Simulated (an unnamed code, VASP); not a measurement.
# C (Diamond) in two plane-wave programs

Wanted: the spread between two codes on one cell, functional and k mesh. The cell is taken from a series of runs on this material, whose earlier steps may have relaxed, scaled, displaced or heated it; both programs get it as it stands.

Method: plane waves, with VASP 6.6.1 beside it; LDA, in the unnamed code.

## 1. Set-up

It takes space group Fd-3m (No. 227, cubic). Conventional cell: a = 3.538 Å, b = 3.538 Å, c = 3.538 Å, α = 90.00°, β = 90.00°, γ = 90.00°. Nearest to C lie 4 C at 1.53 Å.

Structure file:

```xyz
2
Lattice="-1.7688 0.0000 1.7688 0.0000 1.7688 1.7688 -1.7688 1.7688 0.0000" Properties=species:S:1:pos:R:3 pbc="T T T"
C    -1.7688    1.7688    1.7688
C    -0.8844    0.8844    0.8844
```

## 2. VASP: zone-centre phonons, LDA

Second derivatives magnify differences that forces hide, and they need a tight electronic threshold.

Lines of VASP's logs that name or quote its potential files are left out.

Input file INCAR:

```
SYSTEM = C
PREC = Accurate
ENCUT = 600
EDIFF = 1E-08
NELM = 120
ISMEAR = 0
SIGMA = 0.01
LREAL = .FALSE.
ALGO = Normal
GGA = PW92
NBANDS = 10
LORBIT = 11
LWAVE = .FALSE.
LCHARG = .FALSE.
ISIF = 2
IBRION = 8
LEPSILON = .TRUE.
LASPH = .TRUE.
GGA_COMPAT = .FALSE.
EFERMI = MIDGAP
KPAR = 2
```

Input file POSCAR:

```
C
1.0
   -1.7687558078      0.0000000000      1.7687558078
    0.0000000000      1.7687558078      1.7687558078
   -1.7687558078      1.7687558078      0.0000000000
C
2
Direct
    0.5000000000      0.5000000000      0.5000000000
    0.2500000000      0.2500000000      0.2500000000
```

Input file KPOINTS:

```
Automatic mesh
0
Gamma
12 12 12
0 0 0
```

Potentials, in the order of the species: C (LDA family, release 64).

Run with:

```
$ mpirun -np 2 vasp_std
```

The log of the run:

```text
[banner, memory and clock lines left out]
running    2 mpi-ranks, on    1 nodes
 distrk:  each k-point on    1 cores,    2 groups
 distr:  one band on    1 cores,    1 groups

 POSCAR found type information on POSCAR C
 POSCAR found :  1 types and       2 ions
|                                                                             |
|               ----> ADVICE to this user running VASP <----                  |
|                                                                             |
|     You enforced a specific xc type in the INCAR file but a different       |
|     [... a line on the potential file left out ...]
|     I HOPE YOU KNOW WHAT YOU ARE DOING!                                     |
|                                                                             |

 LDA part: xc-table for (Slater(with rela. corr.)+PW92), standard interpolation
 POSCAR, INCAR and KPOINTS ok, starting setup
 FFT: planning ... GRIDC
 FFT: planning ... GRID_SOFT
 FFT: planning ... GRID
 WAVECAR not read
 entering main loop
       N       E                     dE             d eps       ncg     rms          rms(c)
DAV:   1     0.940960088866E-02    0.94096E-02   -0.51046E+03  1488   0.854E+02
DAV:   2    -0.207693352318E+02   -0.20779E+02   -0.19951E+02  1924   0.137E+02
DAV:   3    -0.211353328323E+02   -0.36600E+00   -0.36490E+00  1712   0.147E+01
DAV:   4    -0.211360784221E+02   -0.74559E-03   -0.74556E-03  1578   0.788E-01
DAV:   5    -0.211360794836E+02   -0.10615E-05   -0.10615E-05  1666   0.287E-02    0.585E+00
DAV:   6    -0.205001975850E+02    0.63588E+00   -0.36464E-01  1484   0.447E+00    0.339E+00
DAV:   7    -0.202787821897E+02    0.22142E+00   -0.42834E-01  1562   0.485E+00    0.743E-01
DAV:   8    -0.202785914826E+02    0.19071E-03   -0.90019E-03  1520   0.859E-01    0.264E-02
DAV:   9    -0.202785796486E+02    0.11834E-04   -0.33366E-05  1608   0.494E-02    0.194E-02
DAV:  10    -0.202785810444E+02   -0.13957E-05   -0.17810E-06  1572   0.121E-02    0.455E-03
DAV:  11    -0.202785809774E+02    0.66944E-07   -0.59304E-08  1650   0.202E-03    0.754E-04
DAV:  12    -0.202785809663E+02    0.11099E-07   -0.13965E-09   874   0.375E-04    0.145E-04
DAV:  13    -0.202785809641E+02    0.22125E-08   -0.87851E-11   766   0.989E-05
   1 F= -.20278581E+02 E0= -.20278581E+02  d E =0.000000E+00
 Linear response reoptimize wavefunctions to high precision
DAV:   1    -0.202785809637E+02    0.45969E-09   -0.33594E-12   856   0.199E-05
DAV:   2    -0.202785809637E+02    0.26375E-10   -0.43250E-13   744   0.500E-06
 Linear response G [H, r] |phi>, progress :
  Direction:   1
       N       E                     dE             d eps       ncg     rms
RMM:   1    -0.356355594117E+02   -0.35636E+02   -0.54084E+01  3352   0.416E+01
RMM:   2    -0.329116479009E+02    0.27239E+01   -0.67944E-01  2281   0.745E+00
RMM:   3    -0.329168545490E+02   -0.52066E-02   -0.26835E-03  2396   0.445E-01
RMM:   4    -0.329168922114E+02   -0.37662E-04   -0.21602E-05  2552   0.375E-02
RMM:   5    -0.329168927181E+02   -0.50668E-06   -0.14636E-06  2511   0.396E-03
RMM:   6    -0.329168927242E+02   -0.60914E-08   -0.12980E-06  2356   0.114E-03
RMM:   7    -0.329168927519E+02   -0.27750E-07   -0.16032E-06  1914   0.870E-04
RMM:   8    -0.329168927522E+02   -0.30182E-09   -0.16107E-06  1828   0.855E-04
RMM:   9    -0.329168927605E+02   -0.82903E-08   -0.17287E-06  1739   0.855E-04
RMM:  10    -0.329168927673E+02   -0.68035E-08   -0.17288E-06  1456   0.846E-04
 Linear response G [H, r] |phi>, progress :
  Direction:   2
       N       E                     dE             d eps       ncg     rms
RMM:   1    -0.324499067779E+02   -0.32450E+02   -0.40973E+00  3334   0.434E+01
RMM:   2    -0.323774624936E+02    0.72444E-01   -0.98010E-01  2280   0.864E+00
RMM:   3    -0.323886478129E+02   -0.11185E-01   -0.32476E-03  2401   0.528E-01
RMM:   4    -0.323887517649E+02   -0.10395E-03   -0.25993E-05  2524   0.419E-02
RMM:   5    -0.323887529244E+02   -0.11595E-05   -0.18002E-06  2501   0.440E-03
RMM:   6    -0.323887529449E+02   -0.20509E-07   -0.15935E-06  2345   0.100E-03
RMM:   7    -0.323887529227E+02    0.22218E-07   -0.14246E-06  1887   0.684E-04
RMM:   8    -0.323887529239E+02   -0.12170E-08   -0.14427E-06  1806   0.658E-04
RMM:   9    -0.323887529258E+02   -0.18553E-08   -0.14834E-06  1661   0.657E-04
RMM:  10    -0.323887529010E+02    0.24730E-07   -0.12402E-06  1399   0.653E-04
 Linear response G [H, r] |phi>, progress :
  Direction:   3
       N       E                     dE             d eps       ncg     rms
RMM:   1    -0.208022803352E+02   -0.20802E+02    0.60914E+01  3194   0.405E+01
RMM:   2    -0.224151662789E+02   -0.16129E+01   -0.91891E-01  2262   0.790E+00
RMM:   3    -0.224201385091E+02   -0.49722E-02   -0.59501E-03  2417   0.500E-01
RMM:   4    -0.224201062268E+02    0.32282E-04   -0.72217E-05  2475   0.414E-02
RMM:   5    -0.224201049115E+02    0.13153E-05   -0.19168E-06  2426   0.420E-03
RMM:   6    -0.224201048202E+02    0.91342E-07   -0.31802E-07  2213   0.717E-04
RMM:   7    -0.224201048070E+02    0.13137E-07   -0.64292E-08  1742   0.379E-04
RMM:   8    -0.224201048340E+02   -0.26921E-07    0.33703E-07  1617   0.349E-04
RMM:   9    -0.224201048347E+02   -0.70766E-09   -0.24905E-07  1456   0.347E-04
RMM:  10    -0.224201048359E+02   -0.11955E-08   -0.18233E-07  1165   0.347E-04
[...]
RMM:   3    -0.179163631104E+00   -0.44081E-05   -0.34182E-06  2328   0.117E-02
RMM:   4    -0.179163652522E+00   -0.21418E-07   -0.17199E-08  2296   0.866E-04
RMM:   5    -0.179163652604E+00   -0.82533E-10   -0.22592E-09  1735   0.775E-05
 change of polarisation eV/A/(eV/A) component  1 :     0.358    -0.162     0.061
 dielectric tensor                  component  1 :     6.859    -2.654     0.998
 Linear response to external field (no local field effect), progress :
  Direction:   2
       N       E                     dE             d eps       ncg     rms          rms(c)
RMM:   1    -0.178016112381E+00   -0.17802E+00   -0.64915E-01  3163   0.226E+00
RMM:   2    -0.182201203137E+00   -0.41851E-02   -0.10816E-03  2300   0.276E-01
RMM:   3    -0.182205786969E+00   -0.45838E-05   -0.33018E-06  2316   0.117E-02
RMM:   4    -0.182205806694E+00   -0.19726E-07   -0.14890E-08  2287   0.806E-04
RMM:   5    -0.182205806776E+00   -0.81734E-10   -0.11135E-09  1732   0.650E-05
 change of polarisation eV/A/(eV/A) component  2 :    -0.162     0.364     0.047
 dielectric tensor                  component  2 :    -2.654     6.958     0.769
 Linear response to external field (no local field effect), progress :
  Direction:   3
       N       E                     dE             d eps       ncg     rms          rms(c)
RMM:   1    -0.896896400966E-01   -0.89690E-01   -0.31851E-01  3115   0.169E+00
RMM:   2    -0.920116716413E-01   -0.23220E-02   -0.53388E-04  2275   0.193E-01
RMM:   3    -0.920138474566E-01   -0.21758E-05   -0.15902E-06  2319   0.858E-03
RMM:   4    -0.920138561868E-01   -0.87301E-08   -0.64863E-09  2269   0.618E-04
 change of polarisation eV/A/(eV/A) component  3 :     0.061     0.047     0.184
 dielectric tensor                  component  3 :     0.998     0.769     4.009
 Linear response to external field, progress :
  Direction:   1
       N       E                     dE             d eps       ncg     rms          rms(c)
RMM:   1    -0.147580695798E+00   -0.14758E+00   -0.53006E-01  7156   0.207E+00
RMM:   2    -0.151124014693E+00   -0.35433E-02   -0.88972E-04  5166   0.249E-01    0.694E-01
RMM:   3    -0.148882222479E+00    0.22418E-02   -0.74119E-04  5141   0.210E-01    0.404E-01
RMM:   4    -0.153788624845E+00   -0.49064E-02   -0.10874E-03  5156   0.256E-01    0.325E-02
RMM:   5    -0.154186407727E+00   -0.39778E-03   -0.11540E-05  5289   0.267E-02    0.281E-03
RMM:   6    -0.154200159318E+00   -0.13752E-04   -0.37507E-08  5459   0.170E-03    0.152E-03
RMM:   7    -0.154203563894E+00   -0.34046E-05   -0.68739E-09  5452   0.730E-04    0.102E-04
RMM:   8    -0.154204143281E+00   -0.57939E-06   -0.13952E-09  4397   0.801E-05    0.257E-05
RMM:   9    -0.154204025452E+00    0.11783E-06   -0.12717E-09  2366   0.388E-05    0.212E-06
 change of polarisation eV/A/(eV/A) component  1 :     0.292    -0.077     0.002
 dielectric tensor                  component  1 :     5.766    -1.266     0.028
 Linear response to external field, progress :
  Direction:   2
       N       E                     dE             d eps       ncg     rms          rms(c)
RMM:   1    -0.147611071373E+00   -0.14761E+00   -0.53036E-01  7144   0.207E+00
RMM:   2    -0.151124053760E+00   -0.35130E-02   -0.88823E-04  5165   0.249E-01    0.694E-01
RMM:   3    -0.148881163571E+00    0.22429E-02   -0.73889E-04  5140   0.209E-01    0.404E-01
RMM:   4    -0.153788664746E+00   -0.49075E-02   -0.10853E-03  5155   0.256E-01    0.325E-02
RMM:   5    -0.154186522118E+00   -0.39786E-03   -0.11544E-05  5286   0.267E-02    0.281E-03
RMM:   6    -0.154200166902E+00   -0.13645E-04   -0.36798E-08  5458   0.169E-03    0.152E-03
RMM:   7    -0.154203582852E+00   -0.34160E-05   -0.63813E-09  5456   0.722E-04    0.102E-04
RMM:   8    -0.154204157099E+00   -0.57425E-06   -0.79218E-10  4380   0.715E-05    0.257E-05
RMM:   9    -0.154204038512E+00    0.11859E-06   -0.72314E-10  2375   0.308E-05    0.213E-06
 change of polarisation eV/A/(eV/A) component  2 :    -0.094     0.292     0.032
 dielectric tensor                  component  2 :    -1.542     5.766     0.523
 Linear response to external field, progress :
  Direction:   3
       N       E                     dE             d eps       ncg     rms          rms(c)
RMM:   1    -0.147583599249E+00   -0.14758E+00   -0.53009E-01  7156   0.207E+00
RMM:   2    -0.151124033416E+00   -0.35404E-02   -0.88902E-04  5166   0.249E-01    0.694E-01
RMM:   3    -0.148882302268E+00    0.22417E-02   -0.73940E-04  5140   0.209E-01    0.404E-01
RMM:   4    -0.153788743544E+00   -0.49064E-02   -0.10854E-03  5157   0.256E-01    0.325E-02
RMM:   5    -0.154186378909E+00   -0.39764E-03   -0.11535E-05  5286   0.267E-02    0.281E-03
RMM:   6    -0.154200161560E+00   -0.13783E-04   -0.37126E-08  5455   0.169E-03    0.152E-03
RMM:   7    -0.154203560748E+00   -0.33992E-05   -0.68447E-09  5462   0.729E-04    0.102E-04
RMM:   8    -0.154204144815E+00   -0.58407E-06   -0.13901E-09  4374   0.795E-05    0.257E-05
RMM:   9    -0.154204023651E+00    0.12116E-06   -0.12713E-09  2364   0.391E-05    0.214E-06
 change of polarisation eV/A/(eV/A) component  3 :    -0.060     0.012     0.292
 dielectric tensor                  component  3 :    -0.981     0.204     5.766
 Linear response DOF=           1
 Linear response progress:
  Degree of freedom:   1/  1
       N       E                     dE             d eps       ncg     rms          rms(c)
RMM:   1    -0.119996537753E+00   -0.12000E+00   -0.20452E-02 13345   0.207E+00
RMM:   2    -0.110346106523E+00    0.96504E-02   -0.35476E-04  8537   0.397E-01    0.188E-01
RMM:   3    -0.110692737917E+00   -0.34663E-03   -0.40571E-05  8437   0.112E-01    0.103E-01
RMM:   4    -0.111494328198E+00   -0.80159E-03   -0.10324E-04  8344   0.116E-01    0.133E-02
RMM:   5    -0.111462744628E+00    0.31584E-04    0.19283E-05  9072   0.137E-02    0.997E-04
RMM:   6    -0.111464402966E+00   -0.16583E-05    0.18828E-06  9094   0.847E-04    0.433E-04
RMM:   7    -0.111462028626E+00    0.23743E-05    0.33349E-07  9303   0.387E-04    0.648E-05
RMM:   8    -0.111462048112E+00   -0.19487E-07   -0.71432E-08  9394   0.941E-05    0.100E-05
RMM:   9    -0.111461920718E+00    0.12739E-06   -0.72050E-08  9712   0.693E-05    0.141E-06
RMM:  10    -0.111461921004E+00   -0.28565E-09   -0.75960E-08  7564   0.573E-05    0.429E-07
 first order change of Fermi-energy  -0.52118E+01
 force on displaced ion       1 direction 1 : -38.472   0.000   0.000
 Born effective charge ion    1 direction 1 :  -0.000   0.000   0.000
 Born effective charges drift removed
 Linear response finished
```

Hardware: 2 MPI ranks of Intel Xeon at 2.80GHz (Skylake/Cascade Lake), shared host.

From OUTCAR (step 2):

```text
ion  position               nearest neighbor table
   1  0.500  0.500  0.500-   2 1.53   2 1.53   2 1.53   2 1.53
   2  0.250  0.250  0.250-   1 1.53   1 1.53   1 1.53   1 1.53

  LATTYP: Found a face centered cubic cell.
 ALAT       =     3.5375116156

 Subroutine GETGRP returns: Found 48 space group operations
 (whereof 24 operations were pure point group operations)

The static configuration has the point symmetry T_d .
 The point group associated with its full space group is O_h .

 Found     72 irreducible k-points:

   k-points           NKPTS =     72   k-points in BZ     NKDIM =     72   number of bands    NBANDS=     10

   dimension x,y,z NGX =    20 NGY =   20 NGZ =   20
   dimension x,y,z NGXF=    40 NGYF=   40 NGZF=   40

   ENCUT  =  600.0 eV  44.10 Ry    6.64 a.u.   5.00  5.00  5.00*2*pi/ulx,y,z

   NELECT =       8.0000    total number of electrons

 k-points in reciprocal lattice and weights: Automatic mesh
   0.00000000  0.00000000  0.00000000       0.001
   0.08333333  0.00000000  0.00000000       0.005
   0.16666667  0.00000000  0.00000000       0.005
   0.25000000  0.00000000  0.00000000       0.005
   0.33333333  0.00000000  0.00000000       0.005
   0.41666667  0.00000000  0.00000000       0.005
   0.50000000  0.00000000  0.00000000       0.002
   0.08333333  0.08333333  0.00000000       0.003
   0.16666667  0.08333333  0.00000000       0.014
[...]
-0.33333333  0.50000000  0.16666667       0.007
  -0.25000000  0.50000000  0.25000000       0.003

 average (electrostatic) potential at core
       1 -49.1580       2 -49.1580

  Total       -0.1534518     -0.1534518     -0.1534518      0.0000000      0.0000000      0.0000000
  in kB      -22.2151353    -22.2151353    -22.2151353      0.0000000      0.0000000      0.0000000
  external PRESSURE =     -22.2151353 kB  Pullay stress =       0.0000000 kB

  energy-cutoff  :      600.00
  volume of cell :       11.07
      direct lattice vectors                 reciprocal lattice vectors
    -1.768755808  0.000000000  1.768755808    -0.282684584 -0.282684584  0.282684584
     0.000000000  1.768755808  1.768755808     0.282684584  0.282684584  0.282684584
    -1.768755808  1.768755808  0.000000000    -0.282684584  0.282684584 -0.282684584

 POSITION                                       TOTAL-FORCE (eV/Angst)
 -----------------------------------------------------------------------------------
     -1.76876      1.76876      1.76876        -0.000000      0.000000      0.000000
     -0.88438      0.88438      0.88438         0.000000     -0.000000     -0.000000
 -----------------------------------------------------------------------------------
    total drift:                               -0.000000      0.000000      0.000000

 MACROSCOPIC STATIC DIELECTRIC TENSOR (including local field effects in DFT)
 ------------------------------------------------------
           5.766194     0.000000    -0.000000
           0.000000     5.766194     0.000000
          -0.000000    -0.000000     5.766194
 ------------------------------------------------------

 PIEZOELECTRIC TENSOR (including local field effects)  for field in x, y, z        (C/m^2)
          XX          YY          ZZ          XY          YZ          ZX
  --------------------------------------------------------------------------------
  x     0.00000     0.00000    -0.00000     0.00000     0.00000     0.00000
  y    -0.00000     0.00000     0.00000     0.00000     0.00000     0.00000
  z     0.00000     0.00000     0.00000     0.00000     0.00000     0.00000

 BORN EFFECTIVE CHARGES (including local field effects) (in |e|, cummulative output)
 ---------------------------------------------------------------------------------
 ion    1
    1    -0.00000     0.00000     0.00000
    2     0.00000    -0.00000     0.00000
    3     0.00000    -0.00000    -0.00000
 ion    2
    1     0.00000     0.00000     0.00000
    2     0.00000     0.00000    -0.00000
    3    -0.00000     0.00000     0.00000

 Eigenvectors and eigenvalues of the dynamical matrix
 ----------------------------------------------------

   1 f  =   39.568174 THz   248.614168 2PiTHz 1319.852206 cm-1   163.640744 meV
             X         Y         Z           dx          dy          dz
     -1.768756  1.768756  1.768756     0.000000   -0.707107    0.000000
     -0.884378  0.884378  0.884378     0.000000    0.707107    0.000000

   2 f  =   39.568174 THz   248.614168 2PiTHz 1319.852206 cm-1   163.640744 meV
             X         Y         Z           dx          dy          dz
     -1.768756  1.768756  1.768756    -0.707107    0.000000    0.000000
     -0.884378  0.884378  0.884378     0.707107    0.000000    0.000000

   3 f  =   39.568174 THz   248.614168 2PiTHz 1319.852206 cm-1   163.640744 meV
             X         Y         Z           dx          dy          dz
     -1.768756  1.768756  1.768756     0.000000    0.000000   -0.707107
     -0.884378  0.884378  0.884378     0.000000    0.000000    0.707107

   4 f  =    0.000000 THz     0.000000 2PiTHz    0.000000 cm-1     0.000000 meV
             X         Y         Z           dx          dy          dz
     -1.768756  1.768756  1.768756     0.707107    0.000000    0.000000
     -0.884378  0.884378  0.884378     0.707107    0.000000    0.000000

   5 f  =    0.000000 THz     0.000000 2PiTHz    0.000000 cm-1     0.000000 meV
             X         Y         Z           dx          dy          dz
     -1.768756  1.768756  1.768756     0.000000    0.707107    0.000000
     -0.884378  0.884378  0.884378     0.000000    0.707107    0.000000

   6 f  =    0.000000 THz     0.000000 2PiTHz    0.000000 cm-1     0.000000 meV
             X         Y         Z           dx          dy          dz
     -1.768756  1.768756  1.768756     0.000000    0.000000    0.707107
     -0.884378  0.884378  0.884378     0.000000    0.000000    0.707107

 MACROSCOPIC STATIC DIELECTRIC TENSOR IONIC CONTRIBUTION
 ------------------------------------------------------
           0.000000     0.000000    -0.000000
           0.000000     0.000000     0.000000
          -0.000000     0.000000     0.000000
 ------------------------------------------------------

 ELASTIC MODULI CONTR FROM IONIC RELAXATION (kBar)
 Direction    XX          YY          ZZ          XY          YZ          ZX
 --------------------------------------------------------------------------------
 XX          -0.0000      0.0000      0.0000      0.0000      0.0000      0.0000
 YY           0.0000     -0.0000      0.0000      0.0000     -0.0000     -0.0000
 ZZ           0.0000      0.0000     -0.0000     -0.0000      0.0000     -0.0000
 XY           0.0000      0.0000     -0.0000    -56.5888      0.0000      0.0000
 YZ           0.0000     -0.0000      0.0000      0.0000    -56.5888      0.0000
 ZX           0.0000     -0.0000     -0.0000      0.0000      0.0000    -56.5888
 --------------------------------------------------------------------------------

 PIEZOELECTRIC TENSOR IONIC CONTR  for field in x, y, z        (C/m^2)
          XX          YY          ZZ          XY          YZ          ZX
  --------------------------------------------------------------------------------
  x     0.00000    -0.00000     0.00000     0.00000    -0.00000     0.00000
  y     0.00000    -0.00000    -0.00000     0.00000     0.00000    -0.00000
  z     0.00000     0.00000    -0.00000    -0.00000     0.00000    -0.00000
```

Energies printed during the response cycles are not total energies of the cell.

(Continued in part 2 of 2.)

[Lines on the potential files, build, host, timing and source positions are cut from VASP's logs without a mark.]

[Logs are printed without paths, hosts, clocks, repeated set-up lines and the standing remarks that a program may print on its own settings, such as how far it seeks lower states.]

[Hosts, paths, dates, database ids (printed as entryN), source tags and the programs' standing remarks are cut or masked in the printed files.]

[VASP runs that did not converge can be left out without a line of their own.]
